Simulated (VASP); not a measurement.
# BaHRh: pressure against volume, fitted and tested on a withheld row

System: BaHRh, 1 Ba, 1 H and 1 Rh in the cell, space group P2/m. From the study “BaHRh with RPBE: from relaxation to properties”.

Method: RPBE; plane waves and PAW (Ba_sv, H, Rh_pv); invented cell (VASP 6.6.1). Settings shared by all rows: PAW datasets (Ba_sv, H, Rh_pv), PAW release PBE 64, 6×6×6 k-mesh, ENCUT 400 eV, ISMEAR -1, SIGMA 0.05 eV. Spin-orbit coupling is left out, and with elements this heavy it would split and shift bands near the edges, and it can change the kind of a small gap. All values are for a static lattice at zero temperature.

Each row is one run; the cell is scaled evenly and the fractional positions agree within 0.0002.

Results; the value marked ? is withheld:

```
volume (Å³/atom)  pressure (GPa)
          19.028           3.713
          19.432           2.352
          19.837           1.132
          20.242               ?
          20.647          -0.934
          21.052          -1.805
          21.457          -2.584
```

Q: What pressure should the row at volume = 20.242 Å³/atom hold? Fit a suitable law to the other rows.

**Law.** The bulk modulus is B = −dP/d ln V, and it changes with volume, so the pressure is fitted as a parabola in u = ln(V/20.242). In symbols, P = c0 + c1 u + c2 u², with pressure in GPa.

**Fit.** Least squares on 6 rows gives c0 = 0.040271, c1 = -51.8829 and c2 = 119.659.

```
volume (Å³/atom)          u  computed      fit  computed − fit
          19.028  -0.061848     3.713   3.7068          0.0062
          19.432  -0.040838     2.352   2.3587         -0.0067
          19.837  -0.020211     1.132   1.1377         -0.0057
          20.647    0.01981    -0.934  -0.9406          0.0066
          21.052   0.039236    -1.805  -1.8112          0.0062
          21.457   0.058291    -2.584  -2.5775         -0.0065
```

At V = 20.242, where u = 0, the slope gives B = −dP/d ln V = 51.9 GPa. The fit crosses zero pressure at u = 7.8e-4, V = 20.26 Å³/atom.

Shape and fractional positions are held, so this modulus can lie above that of a cell free to relax.

**Prediction.** At volume = 20.242 Å³/atom, u = 0, so the law predicts 0.0403 GPa. The computed value is 0.040 GPa, within one unit of its last digit of the prediction. The row lies between fitted rows, so this is an interpolation. The miss is of the size of the rounding of the printed values.

Wall times in the study that this comes from, which may hold more runs than are used here (VASP, SCF, RPBE, BaHRh, 3 atoms, k-mesh 6×6×6, cutoff 400 eV): 5 runs, 26 to 35 s each, on 1 MPI rank of Intel Xeon 6975P-C (Granite Rapids), shared host.

[Lines on the potential files, build, host, timing and source positions are cut from VASP's logs without a mark.]

[Logs are printed without paths, hosts, clocks, repeated set-up lines and the standing remarks that a program may print on its own settings, such as how far it seeks lower states.]

[Hosts, paths, dates, database ids (printed as entryN), source tags and the programs' standing remarks are cut or masked in the printed files.]

[A measured line is paired with the nearest computed mode of its activity, which favours agreement.]

[In band tables of VASP the shares of atoms and orbitals are scaled to a sum of 1 inside the atoms' spheres.]
